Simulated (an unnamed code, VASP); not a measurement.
**BAs: VASP beside the unnamed code**

One calculation is typed for both programs; each brings its own data sets. How far apart do they land? The cell is taken from a series of runs on this material, whose earlier steps may have relaxed, scaled, displaced or heated it; both programs get it as it stands.

Calculated with the unnamed code; plane waves, with VASP 6.6.1 beside it; PBE.

## Step 1: Set-up

It takes space group R3m (No. 160, trigonal). The conventional cell has a = 3.537 Å, b = 3.537 Å, c = 8.265 Å, α = 90.00°, β = 90.00°, γ = 120.00°. Nearest to B lie 4 As at 2.08 to 2.15 Å. Nearest to As lie 4 B at 2.08 to 2.15 Å. Farther neighbours are not listed.

As a file:

```cif
data_structure
_symmetry_space_group_name_H-M 'P 1'
_symmetry_Int_Tables_number 1
_cell_length_a 3.4293
_cell_length_b 3.4293
_cell_length_c 3.4293
_cell_angle_alpha 62.084
_cell_angle_beta 62.084
_cell_angle_gamma 62.084
_cell_volume 29.84
loop_
_atom_site_label
_atom_site_type_symbol
_atom_site_fract_x
_atom_site_fract_y
_atom_site_fract_z
_atom_site_occupancy
B1 B 0.00113 0.00113 0.00113 1
As2 As 0.74887 0.74887 0.74887 1
```

## Step 2: unnamed code: zone-centre phonons, PBE

The unnamed code runs on its PAW soft_1 files.

Second derivatives magnify differences that forces hide, and they need a tight electronic threshold.

input.yaml reads:

```yaml
crystal:
  lattice:
    - [-0.0765922596, 2.4242583122, 2.4242583122]
    - [2.4242583122, -0.0765922596, 2.4242583122]
    - [2.4242583122, 2.4242583122, -0.0765922596]
  atoms:
    - { symbol: B, position: [0.0011278264, 0.0011278264, 0.0011278264] }
    - { symbol: As, position: [0.7488721736, 0.7488721736, 0.7488721736] }
kpoints:
  mp_grid: { grid: [12, 12, 12] }
hamiltonian:
  xc: pbe
  pseudopotentials: { kind: paw, paw: { folder: soft_1 } }
scf:
  occupations: { method: fixed }
output:
  eigenvalues: true
phonons:
  method: dfpt
  dielectric: true
  rigid_motions: translations
```

Command:

```
$ dft run input.yaml --threads 4 --pin off --max-ram 10240MiB --backend cpu --events-out ev --progress --plain --runs-dir out
```

Numbers of over 12 decimals in the logs are rounded to 6 here.

Output:

```text
Engine: dft, aarch64-unknown-linux-gnu
Pseudopotentials: kind: paw
Pseudopotential: B, paw, valence charge 3, recommended cutoff 420 eV (normal), soft_1/B.paw
Pseudopotential: As, paw, valence charge 15, recommended cutoff 420 eV (normal), soft_1/As.paw
Functional definition: PBE
  parameter kappa = 0.804
  parameter beta = 0.066725
  exchange = pbe_x(kappa = kappa, mu = beta*pi^2/3)
  correlation = pbe_c(beta = beta)
Crystal: 2 atoms, lattice volume = 29.845 Å³
Basis set: ecut = 420 eV, 585 PW (Γ), exchange–correlation on 48×48×48 points (8 copies of the dense FFT grid, shifted against one another)
Bands: 13, of which v1, the nominal top of the filled ones, is band 9 counted from 1 (8 counted from 0)
Symmetry: 6 space group operations
k-points: 476 of 1728 (irreducible under 2 space group operations, time reversal used)
Non-local potential: B, projectors of the file, l = 0: 2, l = 1: 2, l = 2: 1
Non-local potential: As, projectors of the file, l = 0: 2, l = 1: 2, l = 2: 3, l = 3: 1
PAW form: soft (Blöchl's): semilocal exchange-correlation on the pseudo side does not see the compensation charge
PAW one-centre angular grid: B, 110 points (default); XC on 64 Gauss nodes
PAW one-centre angular grid: As, 590 points (default); XC on 64 Gauss nodes
Initial density: superposition of atomic densities (chi_scale 0.1, normalization cell, long waves kept (reshape's long-wave potential 0.00 eV rms))
Initial wavefunctions: pseudopotential atomic-orbital guess
Functional: x = pbe(κ = 0.804, μ = 0.219515), c = pbe(β = 0.066725)
SCF iter   1: F=—  HF=-5012.513907 eV  |F-HF|=—  |Δ(HF+E_count)|=         —  Δρ=6.69e-2  dr2=1.76e0  ethr=3.10e-3  ⟨swp⟩=4.5  Hψ=31588  notcnv=0  defer=633
preconditioner: auto → none  [insulator: Δε(μ)=1.570 eV  Ē_g=11.696 eV  n_scr=8 (ndim 8)  ℏωp=19.2 eV  f_vac=0.000  ε∞_Penn≈3.7]
SCF iter   2: F=—  HF=-5012.058072 eV  |F-HF|=—  |Δ(HF+E_count)|=   4.56e-1  Δρ=2.46e-2  dr2=1.68e-1  ethr=3.10e-3  ⟨swp⟩=2.5  Hψ=13375  notcnv=0  defer=717
SCF iter   3: F=—  HF=-5012.024723 eV  |F-HF|=—  |Δ(HF+E_count)|=   3.33e-2  Δρ=1.09e-2  dr2=2.42e-2  ethr=9.33e-4  ⟨swp⟩=2.3  Hψ=9244  notcnv=0  defer=917
SCF iter   4: F=—  HF=-5012.024078 eV  |F-HF|=—  |Δ(HF+E_count)|=   6.45e-4  Δρ=3.71e-3  dr2=3.10e-3  ethr=1.35e-4  ⟨swp⟩=2.9  Hψ=10136  notcnv=0  defer=943
SCF iter   5: F=—  HF=-5012.023622 eV  |F-HF|=—  |Δ(HF+E_count)|=   4.56e-4  Δρ=7.10e-4  dr2=9.30e-5  ethr=1.72e-5  ⟨swp⟩=3.0  Hψ=11437  notcnv=0  defer=946
SCF iter   6: F=—  HF=-5012.023650 eV  |F-HF|=—  |Δ(HF+E_count)|=   2.81e-5  Δρ=8.94e-5  dr2=1.33e-6  ethr=5.17e-7  ⟨swp⟩=3.0  Hψ=10919  notcnv=0  defer=539
SCF iter   7: F=—  HF=-5012.023652 eV  |F-HF|=—  |Δ(HF+E_count)|=   1.85e-6  Δρ=8.96e-6  dr2=1.59e-8  ethr=7.41e-9  ⟨swp⟩=2.0  Hψ=8092  notcnv=0
SCF iter   8: F=—  HF=-5012.023652 eV  |F-HF|=—  |Δ(HF+E_count)|=   2.20e-8  Δρ=1.74e-6  dr2=6.17e-10  ethr=8.85e-11  ⟨swp⟩=2.0  Hψ=8092  notcnv=0
SCF iter   9: F=-5012.023652 eV  HF=-5012.023652 eV  |F-HF|=1.64e-11  |Δ(HF+E_count)|=  7.44e-10  Δρ=2.50e-7  dr2=1.08e-11  ethr=1.00e-12  ⟨swp⟩=8.0  Hψ=37725  notcnv=0
SCF 1 converged in 9 iterations: F = -5012.023652 eV  dr2 = 1.08e-11
  greatest PAW one-centre occupation: 0.999 electrons in one spin orbital (limit 2), on the As atom at site 1 (counted from 0), in its partial waves of l = 2
NSCF: frozen V_eff on 5 k-points
DFPT response loops at Γ: preconditioner auto → none (the input reference at scf.mixing.eps_inf says where Resta's filter doesn't serve); β = 0.50; Broyden in place of MSR1
── the response to a field inside a basis, on 12×12×12 k-points: an SCF that follows is theirs, and a resumed run solves both again ──
Bands: 10, of which v1, the nominal top of the filled ones, is band 9 counted from 1 (8 counted from 0)
k-points: 182 of 1728 (time reversal used)
Initial density: handed on by an earlier stage of this run
Initial wavefunctions: pseudopotential atomic-orbital guess (no wavefunctions were taken with the density)
Eigensolver: Dense (182 Hₖ)
SCF iter   1: F=—  HF=-5012.022905 eV  |F-HF|=—  |Δ(HF+E_count)|=         —  Δρ=1.13e-4  dr2=9.66e-7  ethr=1.00e-1
preconditioner: auto → none  [insulator: Δε(μ)=1.359 eV  Ē_g=9.133 eV  n_scr=8 (ndim 8)  ℏωp=19.2 eV  f_vac=0.004  ε∞_Penn≈5.4]
SCF iter   2: F=—  HF=-5012.022907 eV  |F-HF|=—  |Δ(HF+E_count)|=   1.46e-6  Δρ=6.13e-5  dr2=3.18e-7  ethr=5.37e-9
SCF iter   3: F=-5012.022907 eV  HF=-5012.022907 eV  |F-HF|=1.64e-8  |Δ(HF+E_count)|=   6.01e-7  Δρ=1.20e-5  dr2=2.71e-8  ethr=1.77e-9
SCF 1 converged in 3 iterations: F = -5012.022907 eV  dr2 = 2.71e-8
DFPT response loops at Γ: mixed as the last ones told, above
WARN: field response: ε∞ stands inside a basis, on 12×12×12 points; the force constants stand on the 12×12×12 k-mesh, whose period is 13.82 times the interband length at k = (0.0000, 0.0000, 0.0000), direct gap 2.807 eV, under 14: take them and everything formed from them as unconverged, and compare with a denser kpoints.mp_grid
SCF converged after 9 iterations
Free energy (F): -5012.023652 eV
Harris-Foulkes:  -5012.023652 eV  (|F-HF|=1.64e-11)
Internal energy: -5012.023652 eV  (E = F + TS)
E sigma→0 (E₀):  -5012.023652 eV
Fermi energy:    9.483518 eV
--- Per-component energies (eV) ---
  E_band       = -238.441990
  E_kinetic    = 143.092893
  E_local      = -2035.148008  (includes V_loc(G=0)·N_el)
  E_nonlocal   = -384.200947
  E_hartree    = 1132.430360
  E_xc         = -101.935722
  E_vxc        = -110.771689  (∫ρ·V_xc dr)
  E_paw        = -2092.386141  (= ΣΔE_a)
  E_vpaw       = -116.274954  (= ΣTr[D̂ρ^β])
  E_aug_tail   = -0.000000  (compensation charges beyond the density's cutoff)
  E_ewald      = -1673.876086
  E_smearing   = -0.000000  (= −TS)
  E_closure    = 0.000000  (closes the sum)
  Σ components = -5012.023652   (vs F -5012.023652, Δ=0.00e0)
--- Band table (eV; the first three rows and the last of 476) ---
  k-point 0: bands = [... 5 lower, -5.2670, 9.2679, 9.2679, 9.4835, 12.2910, 12.2910, 12.3023, 13.5970]
  k-point 1: bands = [... 5 lower, -5.1652, 8.2326, 9.0878, 9.2718, 12.3120, 12.5438, 13.0412, 13.9524]
  k-point 2: bands = [... 5 lower, -4.8639, 6.4116, 8.7020, 8.8601, 12.2551, 13.0941, 13.6508, 15.2392]
  k-point 475: bands = [... 5 lower, -2.4028, 1.2102, 7.4021, 7.4021, 10.9695, 13.8071, 13.8071, 17.7893]
--- Phonons (Γ-DFPT): 2 representative perturbations + reference, on 476 of 1728 k-points (Σ response iterations 6) ---
  k mesh reduced under 2 symmetry operations, with k and −k counted as one. Each operation leaves every solved perturbation unchanged. A smaller set is not considered because the run solves the response to a homogeneous field
  ASR residual: 1.687e-4 → 0.000e0 eV/Å²; symmetrization residual: 3.440e-7 eV/Å²
  ASR residual per site (eV/Å²): 3.18e-5 1.69e-4
  Γ frequencies (cm⁻¹): 0.00 0.00 0.00 612.01 612.01 664.68
  ε∞ (high-frequency dielectric tensor):
       10.347649    -0.347204    -0.347204
       -0.347204    10.347649    -0.347204
       -0.347204    -0.347204    10.347649
  ε⁰ (static dielectric tensor: ions relaxed, cell fixed):
       10.370872    -0.339543    -0.339543
       -0.339543    10.370872    -0.339543
       -0.339543    -0.339543    10.370872
  ε⁰ − ε∞ (ionic part):
        0.023224     0.007661     0.007661
        0.007661     0.023224     0.007661
        0.007661     0.007661     0.023224
  softest optical mode at Γ: 612.01 cm⁻¹; the repairs (sum rule, projections) moved no ω² at Γ by more than (1.00 cm⁻¹)²
  Born effective charges Z* (e; rows j = field, columns β = displacement):
    site 0:
        -0.22596   -0.04321   -0.04321
        -0.04321   -0.22596   -0.04321
        -0.04321   -0.04321   -0.22596
    site 1:
         0.22596    0.04321    0.04321
         0.04321    0.22596    0.04321
         0.04321    0.04321    0.22596
  Z* charge neutrality: 3.200e-3 e pre-enforcement
  solved inside a basis spanned on kpoints, on 12×12×12 k-points, its susceptibility summed on 16×16×16: ε∞ is read to err by 3.8e-2, Z* by 1.8e-2 e (field_mesh: kpoints solves on kpoints); Z* is corrected for what the basis lacks
  optical modes at Γ without the LO–TO term, one row a degenerate level:
      ω (cm⁻¹)  modes    IR ((D/Å)²/amu)
        612.01      2             0.1631
        664.68      1             0.2383
  optical modes at Γ + LO–TO along q̂ = [1.0000, 0.0000, 0.0000]:
      ω (cm⁻¹)  modes    IR ((D/Å)²/amu)
        612.01      1             0.0816
        612.31      1             0.0816
        665.10      1             0.2383
  optical modes at Γ + LO–TO along q̂ = [0.0000, 1.0000, 0.0000]:
      ω (cm⁻¹)  modes    IR ((D/Å)²/amu)
        612.01      1             0.0816
        612.31      1             0.0816
        665.10      1             0.2383
  optical modes at Γ + LO–TO along q̂ = [0.0000, 0.0000, 1.0000]:
      ω (cm⁻¹)  modes    IR ((D/Å)²/amu)
        612.01      1             0.0816
        612.31      1             0.0816
        665.10      1             0.2383
```

Elapsed: 26 s, on 4 threads of Arm Neoverse V2, shared host; peak memory 0.92 GiB.

The column dr2 measures how far the density is from self-consistency, as an energy; F and HF (Harris–Foulkes) agree once it is small.

(Continued in part 2 of 2.)

[Lines on the potential files, build, host, timing and source positions are cut from VASP's logs without a mark.]

[Logs are printed without paths, hosts, clocks, repeated set-up lines and the standing remarks that a program may print on its own settings, such as how far it seeks lower states.]

[Hosts, paths, dates, database ids (printed as entryN), source tags and the programs' standing remarks are cut or masked in the printed files.]

[VASP runs that did not converge can be left out without a line of their own.]
